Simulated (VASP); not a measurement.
# Shielding tensors and field gradients of ZnF2, part 4 of 5

What are the shielding tensors of ZnF2? The cell is of the rutile type, one of the forms listed for this formula, which need not be the common one. The start is a cell from a database of measured crystal structures.

VASP 6.6.1, plane waves and PAW; the level of theory is named at each step.

So far. Step 2 (Ground state): The cell has a gap of 3.47 eV on this mesh and a pressure of +6.6 GPa, which holds the misfit of the given cell and coordinates with this functional, and any error of cutoff, mesh and data sets.

**4. Another functional, PAW release LDA 64**

This step: chemical shifts by linear response (GIPAW), LDA; plane waves and PAW (Zn, F) (VASP 6.6.1).

The functional is changed, to see how much the shieldings depend on it.

The input, INCAR:

```
SYSTEM = ZnF2
PREC = Accurate
ENCUT = 560
EDIFF = 1E-09
NELM = 100
ISMEAR = 0
SIGMA = 0.01
LREAL = .FALSE.
ALGO = Normal
GGA = CA
NBANDS = 32
LWAVE = .FALSE.
LCHARG = .FALSE.
KPAR = 2
LCHIMAG = .TRUE.
LEFG = .TRUE.
DQ = 0.001
ICHIBARE = 1
LNMR_SYM_RED = .TRUE.
```

The input, POSCAR:

```
ZnF2
1.0
    4.7048000000      0.0000000000      0.0000000000
    0.0000000000      4.7048000000      0.0000000000
    0.0000000000      0.0000000000      3.1338000000
Zn F
2 4
Direct
    0.5000000000      0.5000000000      0.5000000000
    0.0000000000      0.0000000000      0.0000000000
    0.8024000000      0.1976000000      0.5000000000
    0.6976000000      0.6976000000      0.0000000000
    0.1976000000      0.8024000000      0.5000000000
    0.3024000000      0.3024000000      0.0000000000
```

The input, KPOINTS:

```
Automatic mesh
0
Gamma
6 6 8
0 0 0
```

The projector-augmented-wave data sets are Zn and F (LDA family, release 64).

Command:

```
$ mpirun -np 2 vasp_std
```

Log:

```text
[banner, memory and clock lines left out]
running    2 mpi-ranks, on    1 nodes
 distrk:  each k-point on    1 cores,    2 groups
 distr:  one band on    1 cores,    1 groups

 POSCAR found type information on POSCAR ZnF
 POSCAR found :  2 types and       6 ions
 LDA part: xc-table for (Slater(with rela. corr.)+CA(PZ))
 , standard interpolation
 POSCAR, INCAR and KPOINTS ok, starting setup
 FFT: planning ... GRIDC
 FFT: planning ... GRID_SOFT
 FFT: planning ... GRID
 WAVECAR not read
 entering main loop
       N       E                     dE             d eps       ncg     rms          rms(c)
DAV:   1     0.604102390855E+03    0.60410E+03   -0.28762E+04  3232   0.234E+03
DAV:   2     0.379672113654E+02   -0.56614E+03   -0.54093E+03  3544   0.548E+02
DAV:   3    -0.281062600755E+02   -0.66073E+02   -0.65661E+02  3744   0.193E+02
DAV:   4    -0.295214403087E+02   -0.14152E+01   -0.14138E+01  3640   0.304E+01
DAV:   5    -0.295338596162E+02   -0.12419E-01   -0.12418E-01  3752   0.280E+00    0.138E+01
DAV:   6    -0.269908645737E+02    0.25430E+01   -0.68352E+00  5024   0.461E+01    0.859E+00
DAV:   7    -0.270619448498E+02   -0.71080E-01   -0.20096E+00  3304   0.999E+00    0.527E+00
DAV:   8    -0.270589918299E+02    0.29530E-02   -0.69540E-01  5008   0.164E+01    0.185E+00
DAV:   9    -0.269959063649E+02    0.63085E-01   -0.22710E-01  5392   0.148E+01    0.214E-01
DAV:  10    -0.270001294713E+02   -0.42231E-02   -0.47671E-02  3760   0.190E+00    0.188E-01
DAV:  11    -0.269996013324E+02    0.52814E-03   -0.25118E-03  4968   0.102E+00    0.393E-02
DAV:  12    -0.269996438397E+02   -0.42507E-04   -0.48229E-04  3600   0.234E-01    0.204E-02
DAV:  13    -0.269996360780E+02    0.77617E-05   -0.51715E-05  3808   0.203E-01    0.407E-03
DAV:  14    -0.269996363749E+02   -0.29686E-06   -0.68100E-06  4608   0.765E-02    0.508E-03
DAV:  15    -0.269996360202E+02    0.35471E-06   -0.31653E-06  4328   0.566E-02    0.168E-03
DAV:  16    -0.269996360294E+02   -0.92086E-08   -0.62217E-07  3688   0.747E-03    0.213E-04
DAV:  17    -0.269996360305E+02   -0.11232E-08   -0.15543E-08  3744   0.163E-03    0.146E-04
DAV:  18    -0.269996360300E+02    0.49567E-09   -0.15742E-09  2720   0.101E-03
ion   1
     0.0000000     0.5519024     0.0000000    -0.3955984     0.0000000     0.0000000
     0.0000468     0.5519024     0.0000000    -0.3955984     0.0000000     0.0000000
     0.0000645     0.5519024     0.0000000    -0.3955984     0.0000000     0.0000000
     0.0000888     0.5519024     0.0000000    -0.3955984     0.0000000     0.0000000
     0.0001223     0.5519023     0.0000000    -0.3955984     0.0000000     0.0000000

     0.0000000   -16.7823559     0.0000000     9.0841181     0.0000000     0.0000000
     0.0000468   -16.7818369     0.0000000     9.0837896     0.0000000     0.0000000
     0.0000645   -16.7815241     0.0000000     9.0835923     0.0000000     0.0000000
     0.0000888   -16.7810039     0.0000000     9.0832647     0.0000000     0.0000000
     0.0001223   -16.7801430     0.0000000     9.0827231     0.0000000     0.0000000

ion   2
     0.0000000    -0.5519024     0.0000000    -0.3955984     0.0000000    -0.0000000
     0.0000468    -0.5519024     0.0000000    -0.3955984     0.0000000    -0.0000000
     0.0000645    -0.5519024     0.0000000    -0.3955984     0.0000000    -0.0000000
     0.0000888    -0.5519024     0.0000000    -0.3955984     0.0000000    -0.0000000
     0.0001223    -0.5519023     0.0000000    -0.3955984     0.0000000    -0.0000000

     0.0000000    16.7823559     0.0000000     9.0841181     0.0000000    -0.0000000
     0.0000468    16.7818369     0.0000000     9.0837896     0.0000000    -0.0000000
     0.0000645    16.7815241     0.0000000     9.0835923     0.0000000    -0.0000000
     0.0000888    16.7810039     0.0000000     9.0832647     0.0000000    -0.0000000
     0.0001223    16.7801430     0.0000000     9.0827231     0.0000000    -0.0000000

ion   3
     0.0000000    17.1204838    -0.0000000    -5.1974657     0.0000000    -0.0000000
     0.0000310    17.1204836    -0.0000000    -5.1974657     0.0000000    -0.0000000
     0.0000427    17.1204835    -0.0000000    -5.1974656     0.0000000    -0.0000000
     0.0000588    17.1204832    -0.0000000    -5.1974655     0.0000000    -0.0000000
     0.0000810    17.1204827    -0.0000000    -5.1974654     0.0000000    -0.0000000

     0.0000000    70.9885710    -0.0000000   -20.9357408     0.0000000    -0.0000000
     0.0000310    70.9885435    -0.0000000   -20.9357327     0.0000000    -0.0000000
     0.0000427    70.9885254    -0.0000000   -20.9357274     0.0000000    -0.0000000
     0.0000588    70.9884947    -0.0000000   -20.9357185     0.0000000    -0.0000000
     0.0000810    70.9884431    -0.0000000   -20.9357034     0.0000000    -0.0000000

ion   4
     0.0000000   -17.1204838     0.0000000    -5.1974657    -0.0000000    -0.0000000
     0.0000310   -17.1204836     0.0000000    -5.1974657    -0.0000000    -0.0000000
     0.0000427   -17.1204835     0.0000000    -5.1974656    -0.0000000    -0.0000000
     0.0000588   -17.1204832     0.0000000    -5.1974655    -0.0000000    -0.0000000
     0.0000810   -17.1204827     0.0000000    -5.1974654    -0.0000000    -0.0000000

     0.0000000   -70.9885710     0.0000000   -20.9357408    -0.0000000    -0.0000000
     0.0000310   -70.9885435     0.0000000   -20.9357327    -0.0000000    -0.0000000
     0.0000427   -70.9885254     0.0000000   -20.9357274    -0.0000000    -0.0000000
     0.0000588   -70.9884947     0.0000000   -20.9357185    -0.0000000    -0.0000000
     0.0000810   -70.9884431     0.0000000   -20.9357034    -0.0000000    -0.0000000

ion   5
     0.0000000    17.1204838    -0.0000000    -5.1974657     0.0000000    -0.0000000
     0.0000310    17.1204836    -0.0000000    -5.1974657     0.0000000    -0.0000000
     0.0000427    17.1204835    -0.0000000    -5.1974656     0.0000000    -0.0000000
     0.0000588    17.1204832    -0.0000000    -5.1974655     0.0000000    -0.0000000
     0.0000810    17.1204827    -0.0000000    -5.1974654     0.0000000    -0.0000000

     0.0000000    70.9885710    -0.0000000   -20.9357408     0.0000000    -0.0000000
     0.0000310    70.9885435    -0.0000000   -20.9357327     0.0000000    -0.0000000
     0.0000427    70.9885254    -0.0000000   -20.9357274     0.0000000    -0.0000000
     0.0000588    70.9884947    -0.0000000   -20.9357185     0.0000000    -0.0000000
     0.0000810    70.9884431    -0.0000000   -20.9357034     0.0000000    -0.0000000

ion   6
     0.0000000   -17.1204838     0.0000000    -5.1974657    -0.0000000    -0.0000000
     0.0000310   -17.1204836     0.0000000    -5.1974657    -0.0000000    -0.0000000
[...]
RMM:   5    -0.141825979632E+03   -0.15308E-02   -0.34316E-03  5714   0.159E-01
RMM:   6    -0.141826131585E+03   -0.15195E-03   -0.27052E-04  5651   0.408E-02
RMM:   7    -0.141826144074E+03   -0.12489E-04   -0.29443E-05  5369   0.114E-02
RMM:   8    -0.141826145439E+03   -0.13650E-05   -0.22671E-06  4765   0.308E-03
RMM:   9    -0.141826145571E+03   -0.13224E-06   -0.30687E-07  3762   0.929E-04
RMM:  10    -0.141826145588E+03   -0.16766E-07   -0.27337E-08  2802   0.300E-04
RMM:  11    -0.141826145590E+03   -0.17685E-08   -0.42691E-09  2237   0.126E-04
RMM:  12    -0.141826145590E+03   -0.21467E-09   -0.34674E-10  1941   0.760E-05
BDIR= 3  IDIR= 1  IQ=  0
DAV:   1    -0.750512924868E+03   -0.75051E+03   -0.15804E-09  2104   0.611E-04
DAV:   2    -0.750512924868E+03   -0.10630E-09   -0.83118E-10  1888   0.262E-04
       N       E                     dE             d eps       ncg     rms
RMM:   1    -0.137133267099E+03   -0.13713E+03   -0.14100E+02  4887   0.829E+01
RMM:   2    -0.141458738504E+03   -0.43255E+01   -0.16664E+01  5450   0.146E+01
RMM:   3    -0.141797440927E+03   -0.33870E+00   -0.65655E-01  5457   0.269E+00
RMM:   4    -0.141822282552E+03   -0.24842E-01   -0.43514E-02  5639   0.678E-01
RMM:   5    -0.141823822910E+03   -0.15404E-02   -0.34117E-03  5639   0.159E-01
RMM:   6    -0.141823979533E+03   -0.15662E-03   -0.27832E-04  5522   0.413E-02
RMM:   7    -0.141823992634E+03   -0.13101E-04   -0.31483E-05  5193   0.116E-02
RMM:   8    -0.141823994040E+03   -0.14057E-05   -0.24276E-06  4629   0.309E-03
RMM:   9    -0.141823994169E+03   -0.12949E-06   -0.29274E-07  3641   0.916E-04
RMM:  10    -0.141823994185E+03   -0.16082E-07   -0.26093E-08  2685   0.295E-04
RMM:  11    -0.141823994187E+03   -0.16724E-08   -0.40587E-09  2068   0.125E-04
RMM:  12    -0.141823994187E+03   -0.20401E-09   -0.34531E-10  1741   0.753E-05
BDIR= 3  IDIR= 1  IQ=  1
DAV:   1    -0.750514090359E+03   -0.75051E+03   -0.46602E-02  3784   0.130E+00
DAV:   2    -0.750514391139E+03   -0.30078E-03   -0.30078E-03  3400   0.398E-01
DAV:   3    -0.750514392313E+03   -0.11735E-05   -0.11736E-05  3920   0.271E-02
DAV:   4    -0.750514392323E+03   -0.10969E-07   -0.10899E-07  3552   0.224E-03
DAV:   5    -0.750514392324E+03   -0.99135E-10   -0.18006E-09  3072   0.226E-04
       N       E                     dE             d eps       ncg     rms
RMM:   1    -0.137120242873E+03   -0.13712E+03   -0.14085E+02  4887   0.829E+01
RMM:   2    -0.141456596874E+03   -0.43364E+01   -0.16682E+01  5452   0.147E+01
RMM:   3    -0.141794786854E+03   -0.33819E+00   -0.65675E-01  5471   0.270E+00
RMM:   4    -0.141819498308E+03   -0.24711E-01   -0.43157E-02  5680   0.678E-01
RMM:   5    -0.141821024539E+03   -0.15262E-02   -0.34015E-03  5716   0.159E-01
RMM:   6    -0.141821178640E+03   -0.15410E-03   -0.27149E-04  5650   0.411E-02
RMM:   7    -0.141821191304E+03   -0.12665E-04   -0.30337E-05  5376   0.115E-02
RMM:   8    -0.141821192692E+03   -0.13872E-05   -0.22675E-06  4761   0.308E-03
RMM:   9    -0.141821192826E+03   -0.13406E-06   -0.31429E-07  3769   0.935E-04
RMM:  10    -0.141821192843E+03   -0.17017E-07   -0.28399E-08  2801   0.299E-04
RMM:  11    -0.141821192844E+03   -0.17070E-08   -0.40956E-09  2229   0.125E-04
RMM:  12    -0.141821192845E+03   -0.20572E-09   -0.34605E-10  1939   0.754E-05
BDIR= 3  IDIR= 2  IQ= -1
DAV:   1    -0.750511732557E+03   -0.75051E+03   -0.45977E-02  3744   0.130E+00
DAV:   2    -0.750512035014E+03   -0.30246E-03   -0.30246E-03  3464   0.399E-01
DAV:   3    -0.750512036150E+03   -0.11360E-05   -0.11360E-05  3888   0.271E-02
DAV:   4    -0.750512036160E+03   -0.96591E-08   -0.96063E-08  3608   0.216E-03
DAV:   5    -0.750512036160E+03   -0.14177E-09   -0.13795E-09  2896   0.213E-04
       N       E                     dE             d eps       ncg     rms
RMM:   1    -0.137052431266E+03   -0.13705E+03   -0.13971E+02  4970   0.835E+01
RMM:   2    -0.140827960187E+03   -0.37755E+01   -0.13086E+01  5504   0.144E+01
RMM:   3    -0.141160343397E+03   -0.33238E+00   -0.77011E-01  5572   0.271E+00
RMM:   4    -0.141184080191E+03   -0.23737E-01   -0.39648E-02  5725   0.642E-01
RMM:   5    -0.141185377980E+03   -0.12978E-02   -0.31040E-03  5775   0.152E-01
RMM:   6    -0.141185506707E+03   -0.12873E-03   -0.21260E-04  5652   0.377E-02
RMM:   7    -0.141185516085E+03   -0.93788E-05   -0.23349E-05  5402   0.103E-02
RMM:   8    -0.141185517104E+03   -0.10189E-05   -0.16399E-06  4789   0.265E-03
RMM:   9    -0.141185517195E+03   -0.90657E-07   -0.22065E-07  3847   0.797E-04
RMM:  10    -0.141185517205E+03   -0.10523E-07   -0.20442E-08  2840   0.239E-04
RMM:  11    -0.141185517206E+03   -0.82557E-09   -0.16538E-09  2223   0.102E-04
BDIR= 3  IDIR= 2  IQ=  0
DAV:   1    -0.750512924868E+03   -0.75051E+03   -0.15805E-09  2104   0.611E-04
DAV:   2    -0.750512924868E+03   -0.25011E-10   -0.83195E-10  1888   0.262E-04
       N       E                     dE             d eps       ncg     rms
RMM:   1    -0.137052130709E+03   -0.13705E+03   -0.13970E+02  4971   0.835E+01
RMM:   2    -0.140827849335E+03   -0.37757E+01   -0.13096E+01  5506   0.144E+01
RMM:   3    -0.141160753884E+03   -0.33290E+00   -0.77007E-01  5564   0.271E+00
RMM:   4    -0.141184534327E+03   -0.23780E-01   -0.39794E-02  5689   0.641E-01
RMM:   5    -0.141185828095E+03   -0.12938E-02   -0.30818E-03  5720   0.152E-01
RMM:   6    -0.141185957886E+03   -0.12979E-03   -0.21225E-04  5548   0.377E-02
RMM:   7    -0.141185967202E+03   -0.93152E-05   -0.23099E-05  5250   0.103E-02
RMM:   8    -0.141185968251E+03   -0.10490E-05   -0.17102E-06  4672   0.270E-03
RMM:   9    -0.141185968346E+03   -0.95823E-07   -0.23767E-07  3721   0.814E-04
RMM:  10    -0.141185968357E+03   -0.10879E-07   -0.20577E-08  2740   0.241E-04
RMM:  11    -0.141185968358E+03   -0.83884E-09   -0.17077E-09  2124   0.103E-04
BDIR= 3  IDIR= 2  IQ=  1
DAV:   1    -0.750513534793E+03   -0.75051E+03   -0.45978E-02  3744   0.130E+00
DAV:   2    -0.750513837194E+03   -0.30240E-03   -0.30240E-03  3480   0.399E-01
DAV:   3    -0.750513838330E+03   -0.11357E-05   -0.11356E-05  3880   0.270E-02
DAV:   4    -0.750513838339E+03   -0.96372E-08   -0.96080E-08  3592   0.217E-03
DAV:   5    -0.750513838339E+03   -0.97543E-10   -0.13802E-09  2896   0.213E-04
       N       E                     dE             d eps       ncg     rms
RMM:   1    -0.137056583341E+03   -0.13706E+03   -0.13975E+02  4972   0.835E+01
RMM:   2    -0.140828531779E+03   -0.37719E+01   -0.13076E+01  5507   0.144E+01
RMM:   3    -0.141160673124E+03   -0.33214E+00   -0.76624E-01  5575   0.270E+00
RMM:   4    -0.141184295722E+03   -0.23623E-01   -0.39423E-02  5722   0.639E-01
RMM:   5    -0.141185588142E+03   -0.12924E-02   -0.30821E-03  5775   0.152E-01
RMM:   6    -0.141185717834E+03   -0.12969E-03   -0.21232E-04  5652   0.377E-02
RMM:   7    -0.141185727213E+03   -0.93788E-05   -0.23270E-05  5395   0.103E-02
RMM:   8    -0.141185728271E+03   -0.10588E-05   -0.17011E-06  4785   0.270E-03
RMM:   9    -0.141185728367E+03   -0.96193E-07   -0.24124E-07  3839   0.816E-04
RMM:  10    -0.141185728378E+03   -0.10805E-07   -0.20390E-08  2842   0.240E-04
RMM:  11    -0.141185728379E+03   -0.82841E-09   -0.16796E-09  2223   0.102E-04
       N       E                     dE             d eps       ncg     rms
RLQ:   1    -0.843531205313E+01   -0.84353E+01   -0.54034E+01  3797   0.809E+01
RLQ:   2    -0.922949540316E+01   -0.79418E+00   -0.16883E+00  5348   0.398E+00
RLQ:   3    -0.926182838689E+01   -0.32333E-01   -0.55065E-02  5250   0.713E-01
RLQ:   4    -0.926402992532E+01   -0.22015E-02   -0.46078E-03  5358   0.171E-01
RLQ:   5    -0.926420853498E+01   -0.17861E-03   -0.34739E-04  5218   0.447E-02
RLQ:   6    -0.926422548036E+01   -0.16945E-04   -0.35005E-05  4363   0.123E-02
RLQ:   7    -0.926422706630E+01   -0.15859E-05   -0.36297E-06  3815   0.351E-03
RLQ:   8    -0.926422723085E+01   -0.16454E-06   -0.28867E-07  3250   0.100E-03
RLQ:   9    -0.926422724694E+01   -0.16095E-07   -0.40090E-08  2283   0.325E-04
RLQ:  10    -0.926422724866E+01   -0.17184E-08   -0.28340E-09  1619   0.124E-04
RLQ:  11    -0.926422724882E+01   -0.15590E-09   -0.38960E-10  1315   0.743E-05
```

The job ended after 20 min (2 MPI ranks of Intel Xeon Platinum 8259CL at 2.50GHz (Skylake/Cascade Lake), shared host; peak memory 1.3 GiB; 40 min of CPU time).

(Continued in part 5 of 5.)

[Lines on the potential files, build, host, timing and source positions are cut from VASP's logs without a mark.]

[Logs are printed without paths, hosts, clocks, repeated set-up lines and the standing remarks that a program may print on its own settings, such as how far it seeks lower states.]

[Hosts, paths, dates, database ids (printed as entryN), source tags and the programs' standing remarks are cut or masked in the printed files.]
